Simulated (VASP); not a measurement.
# YGe2Rh2 (P1) in VASP: further runs

One crystal, YGe2Rh2, is run at these levels: PBE; tasks: single point.

All numbers are computed with VASP 6.6.1; they aren't measurements. Logs are shortened: lines on timing, memory, paths and dates and some standing lists are left out, and cuts for length are marked.

## 1. The crystal as given

The typed cell holds 5 atoms: a = 5.843 Å, b = 5.843 Å, c = 5.843 Å, α = 139.09°, β = 139.09°, γ = 59.24°.

## 2. Single point, PBE

Input file INCAR:

```
SYSTEM = YGe2Rh2
  ALGO = Fast
  EDIFF = 1E-6
  ENCUT = 520
  GGA = PE
  ISIF = 2
  ISMEAR = 1
  LASPH = .TRUE.
  LCHARG = .FALSE.
  LREAL = .FALSE.
  LWAVE = .FALSE.
  NBANDS = 42
  NELM = 100
  PREC = Accurate
  SIGMA = 0.15
```

Input file KPOINTS:

```
k-points
0
G
  4 4 5
  0 0 0
```

Input file POSCAR:

```
YGe2Rh2
1.0
   -2.0420254500      2.0420254500      5.0799302300
    2.0420254500     -2.0420254500      5.0799302300
    2.0420254500      2.0420254500     -5.0799302300
Y Ge Rh
1 2 2
Direct
    0.0091727913      0.0160967990      0.0235839372
    0.3790962372      0.3701110407     -0.0113872234
    0.6203506730      0.6206758404     -0.0058329342
    0.7439597814      0.2494155043      0.4888856797
    0.2439852384      0.7420468566      0.4961527291
```

Potentials or basis: VASP PAW PBE potentials, release 64 (Y_sv, Ge_d, Rh_pv).

The run is started by

```
> cat potpaw_PBE.64/Y_sv/POTCAR potpaw_PBE.64/Ge_d/POTCAR potpaw_PBE.64/Rh_pv/POTCAR > POTCAR
> mpirun -np 1 vasp_std > vasp.out
```

OUTCAR:

```text
SYSTEM = YGe2Rh2
   EDIFF = 1E-6
   ENCUT = 520
   GGA = PE
   ISIF = 2
   ISMEAR = 1
   LASPH = .TRUE.
   LREAL = .FALSE.
   NELM = 100
   PREC = Accurate

 ion  position               nearest neighbor table
   1  0.009  0.016  0.024-   2 3.04   3 3.07   2 3.10   3 3.13   3 3.16   5 3.17   2 3.18   4 3.20
                             3 3.22   4 3.23   2 3.23   5 3.26   5 3.28   4 3.30   4 3.31   5 3.33
   2  0.379  0.370  0.989-   4 2.40   5 2.44   4 2.45   3 2.47   5 2.49   1 3.04   1 3.10   1 3.18
                             1 3.23
   3  0.620  0.621  0.994-   5 2.38   5 2.39   4 2.43   4 2.43   2 2.47   1 3.07   1 3.13   1 3.16
                             1 3.22
   4  0.744  0.249  0.489-   2 2.40   3 2.43   3 2.43   2 2.45   5 2.87   5 2.87   5 2.91   5 2.91
                             1 3.20   1 3.23   1 3.30   1 3.31
   5  0.244  0.742  0.496-   3 2.38   3 2.39   2 2.44   2 2.49   4 2.87   4 2.87   4 2.91   4 2.91
                             1 3.17   1 3.26   1 3.28   1 3.33

  LATTYP: Found a body centered tetragonal cell.
 ALAT       =     4.0840509000
 C/A-ratio  =     2.4876919286

  Lattice vectors:

 A1 = (  -2.0420254500,   2.0420254500,   5.0799302300)
 A2 = (   2.0420254500,  -2.0420254500,   5.0799302300)
 A3 = (   2.0420254500,   2.0420254500,  -5.0799302300)

Analysis of symmetry for initial positions (statically):
=====================================================================
 Subroutine PRICEL returns:
 Original cell was already a primitive cell.

 Routine SETGRP: Setting up the symmetry group for a
 body centered tetragonal supercell.

 Subroutine GETGRP returns: Found  1 space group operations
 (whereof  1 operations were pure point group operations)
 out of a pool of 16 trial point group operations.

The static configuration has the point symmetry C_1 .

Analysis of symmetry for dynamics (positions and initial velocities):
=====================================================================
 Subroutine PRICEL returns:
 Original cell was already a primitive cell.

 Routine SETGRP: Setting up the symmetry group for a
 body centered tetragonal supercell.

 Subroutine GETGRP returns: Found  1 space group operations
 (whereof  1 operations were pure point group operations)
 out of a pool of 16 trial point group operations.

The dynamic configuration has the point symmetry C_1 .

 Subroutine INISYM returns: Found  1 space group operations
 (whereof  1 operations are pure point group operations),
 and found     1 'primitive' translations

----------------------------------------------------------------------------------------

                                     Primitive cell

  volume of cell :      84.7306

  direct lattice vectors                    reciprocal lattice vectors
    -2.042025450  2.042025450  5.079930230     0.000000000  0.244854931  0.098426549
     2.042025450 -2.042025450  5.079930230     0.244854931  0.000000000  0.098426549
     2.042025450  2.042025450 -5.079930230     0.244854931  0.244854931  0.000000000

  length of vectors
     5.843408853  5.843408853  5.843408853     0.263897182  0.263897182  0.346277164

  position of ions in fractional coordinates (direct lattice)
     0.009172791  0.016096799  0.023583937
     0.379096237  0.370111041  0.988612777
     0.620350673  0.620675840  0.994167066
     0.743959781  0.249415504  0.488885680
     0.243985238  0.742046857  0.496152729

  ion indices of the primitive-cell ions
   primitive index   ion index
                 1           1
                 2           2
                 3           3
                 4           4
                 5           5

----------------------------------------------------------------------------------------

 KPOINTS: k-points

Automatic generation of k-mesh.
 Grid dimensions read from file:
 generate k-points for:    4    4    5

 Generating k-lattice:

  Cartesian coordinates                     Fractional coordinates (reciprocal lattice)
     0.000000000  0.061213733  0.024606637     0.250000000 -0.000000000  0.000000000
     0.061213733  0.000000000  0.024606637    -0.000000000  0.250000000  0.000000000
     0.048970986  0.048970986  0.000000000     0.000000000  0.000000000  0.200000000

  Length of vectors
     0.065974295  0.065974295  0.069255433

  Shift w.r.t. Gamma in fractional coordinates (k-lattice)
     0.000000000  0.000000000  0.000000000

 -----------------------------------------------------------------------------
|                                                                             |
|           W    W    AA    RRRRR   N    N  II  N    N   GGGG   !!!           |
|           W    W   A  A   R    R  NN   N  II  NN   N  G    G  !!!           |
|           W    W  A    A  R    R  N N  N  II  N N  N  G       !!!           |
|           W WW W  AAAAAA  RRRRR   N  N N  II  N  N N  G  GGG   !            |
|           WW  WW  A    A  R   R   N   NN  II  N   NN  G    G                |
|           W    W  A    A  R    R  N    N  II  N    N   GGGG   !!!           |
|                                                                             |
|     Your reciprocal lattice and k-lattice belong to different lattice       |
|     classes:                                                                |
|                                                                             |
|        The reciprocal lattice is body-centered tetragonal,                  |
|        whereas your k-lattice is base-centered monoclinic.                  |
|                                                                             |
|     Results are often still useful ...                                      |
|                                                                             |
 -----------------------------------------------------------------------------

 WARNING: IBZKPT: internal override: KBLOWUP is changed to .FALSE.
      ... skipping the blow-up phase ...

 Subroutine IBZKPT returns following result:
 ===========================================

 Found     42 irreducible k-points:

 Following reciprocal coordinates:
            Coordinates               Weight
  0.000000  0.000000  0.000000      1.000000
  0.250000 -0.000000 -0.000000      2.000000
  0.500000 -0.000000 -0.000000      1.000000
 -0.000000  0.250000 -0.000000      2.000000
  0.250000  0.250000 -0.000000      2.000000
  0.500000  0.250000 -0.000000      2.000000
[... 16 lines left out ...]
  0.000000 -0.250000  0.200000      2.000000
  0.250000 -0.250000  0.200000      2.000000
 [... further k-points ...]
   k-points           NKPTS =     42   k-points in BZ     NKDIM =     42   number of bands    NBANDS=     42
   number of dos      NEDOS =    301   number of ions     NIONS =      5
   total plane-waves  NPLWV = 110592
   dimension x,y,z NGX =    48 NGY =   48 NGZ =   48
   dimension x,y,z NGXF=    96 NGYF=   96 NGZF=   96
   ions per type =               1   2   2
   NGX,Y,Z   is equivalent  to a cutoff of  13.66, 13.66, 13.66 a.u.
   NGXF,Y,Z  is equivalent  to a cutoff of  27.31, 27.31, 27.31 a.u.
 SYSTEM =  YGe2Rh2
   PREC   = accura    normal or accurate (medium, high low for compatibility)
   ISTART =      0    job   : 0-new  1-cont  2-samecut
   ICHARG =      2    charge: 1-file 2-atom 10-const
   ISPIN  =      1    spin polarized calculation?
   LNONCOLLINEAR =      F non collinear calculations
   LSORBIT =      F    spin-orbit coupling
   LASPH  =      T    aspherical Exc in radial PAW
   ENCUT  =  520.0 eV  38.22 Ry    6.18 a.u.  10.86 10.86 10.86*2*pi/ulx,y,z
   NELM   =    100;   NELMIN=  2; NELMDL= -5     # of ELM steps
   EDIFF  = 0.1E-05   stopping-criterion for ELM
   LREAL  =      F    real-space projection
   EDIFFG = 0.1E-04   stopping-criterion for IOM
   NSW    =      0    number of steps for IOM
   IBRION =     -1    ionic relax: 0-MD 1-quasi-New 2-CG
   NFREE  =      0    steps in history (QN), initial steepest desc. (CG)
   ISIF   =      2    stress and relaxation
   ISYM   =      2    0-nonsym 1-usesym 2-fastsym
   POTIM  = 0.5000    time-step for ionic-motion
   TEBEG  =    0.0;   TEEND  =   0.0 temperature during run
   PSTRESS=    0.0 pullay stress
   NELECT =      69.0000    total number of electrons
   NUPDOWN=      -1.0000    fix difference up-down
   EMIN   =  10.00;   EMAX   =-10.00  energy-range for DOS
   EFERMI =   0.00;   METHOD = LEGACY
   ISMEAR =     1;   SIGMA  =   0.15  broadening in eV -4-tet -1-fermi 0-gaus
   EFERMI_NEDOS =   21; number of points for ismear=-14 and -15
   IALGO  =     68    algorithm
   IMIX   =      4    mixing-type and parameters
     AMIX     =   0.40;   BMIX     =  1.00
     AMIX_MAG =   1.60;   BMIX_MAG =  1.00
  volume/ion in A,a.u.               =      16.95       114.36
  Fermi-wavevector in a.u.,A,eV,Ry     =   1.528778  2.888972 31.799035  2.337163
  Thomas-Fermi vector in A             =   2.636490
   LORBIT       =      0    0 simple, 1 ext, 2 COOP (PROOUT), +10 PAW based schemes
   GGA     = PE    functional components
   LHFCALC =     F    Hartree Fock is set to
   AEXX    =    0.0000 exact exchange contribution
   IVDW    =     0    specifies the selected vdW correction
   LEPSILON=     F    determine dielectric tensor
   LRPA    =     F    only Hartree local field effects (RPA)
 non-spin polarized calculation
 RMM-DIIS sequential band-by-band and
 Methfessel and Paxton  Order N= 1 SIGMA  =   0.15
  energy-cutoff  :      520.00
  volume of cell :       84.73
 maximum number of plane-waves:      2300
 NGX is ok and might be reduce to    48
   NGX = 21   NGY = 21   NGZ = 21

 number of electron      68.9999998 magnetization

 Free energy of the ion-electron system (eV)
  ---------------------------------------------------
  ext. energy  EPLUGINS =         0.00000000
  ---------------------------------------------------
  free energy    TOTEN  =       -34.24789396 eV

  energy without entropy =      -34.24564988  energy(sigma->0) =      -34.24714594

 E-fermi :   8.4104     XC(G=0): -12.1894

 val. band max:        8.3994445721   @ k =   0.0000   0.0000   0.0000
 cond. band min:       8.4117520441   @ k =   0.5000  -0.2500   0.2000
 fundamental gap:      0.0123074720
 Fermi energy:         8.4104158024

 k-point     1 :       0.0000    0.0000    0.0000
  band No.  band energies     occupation
      1     -38.3229      2.00000
      2     -38.2841      2.00000
      3     -38.1468      2.00000
      4     -38.1146      2.00000
      5     -38.1014      2.00000
      6     -38.0663      2.00000
[... 1069 lines left out ...]
     41      13.1603      0.00000
     42      13.2942      0.00000

 [... further k-points ...]
[... 5 lines left out ...]
  --------------------------------------------------------------------------------------
  -------------------------------------------------------------------------------------
  Total        3.3433207      4.5329128      4.5929024      0.2027815     -0.3875524      0.3124542
  in kB       63.2191397     85.7132384     86.8475876      3.8344120     -7.3282624      5.9082240
  external PRESSURE =      78.5933219 kB  Pullay stress =       0.0000000 kB

 VOLUME and BASIS-vectors are now :
 -----------------------------------------------------------------------------
  energy-cutoff  :      520.00
  volume of cell :       84.73
      direct lattice vectors                 reciprocal lattice vectors
    -2.042025450  2.042025450  5.079930230     0.000000000  0.244854931  0.098426549
     2.042025450 -2.042025450  5.079930230     0.244854931  0.000000000  0.098426549
     2.042025450  2.042025450 -5.079930230     0.244854931  0.244854931  0.000000000

 POSITION                                       TOTAL-FORCE (eV/Angst)
 -----------------------------------------------------------------------------------
      0.06230      0.03402      0.00856        -0.400786     -0.203341     -0.041867
      2.00042      2.03712     -1.21616         0.424969     -0.198089      0.016876
      2.03078      2.02945      1.25403         0.167015      0.212587     -0.584336
     -0.01155      2.00819      2.56277        -0.013689      0.464653     -0.019562
      2.03021     -0.00390      2.48855        -0.177509     -0.275811      0.628889
 -----------------------------------------------------------------------------------
    total drift:                                0.000210      0.000119     -0.000459

  FREE ENERGIE OF THE ION-ELECTRON SYSTEM (eV)
  ---------------------------------------------------
  free  energy   TOTEN  =       -34.2478939638 eV

  energy  without entropy=      -34.2456498843  energy(sigma->0) =      -34.24714594
```

Wall time 29 min (1 thread of Intel Xeon Platinum 8488C (Sapphire Rapids), shared host); peak memory 0.42 GiB.

What came out:

```
Free energy            : -34.2479 eV
Pressure               : 7.9 GPa
Largest force          : 0.709 eV/Å
Band gap on the k mesh : none (metal or under the smearing width)
```

Forces in eV/Å, atoms in the order of the input:
```
Y   -0.401 -0.203 -0.042
Ge   0.425 -0.198  0.017
Ge   0.167  0.213 -0.584
Rh  -0.014  0.465 -0.020
Rh  -0.178 -0.276  0.629
```

Stress tensor (GPa, compression positive):
```
 6.32  0.38  0.59
 0.38  8.57 -0.73
 0.59 -0.73  8.68
```

Caveat: the k mesh is coarse (spacing up to 0.44 Å⁻¹), so the values aren't converged.

(Continued in part 2 of 2.)
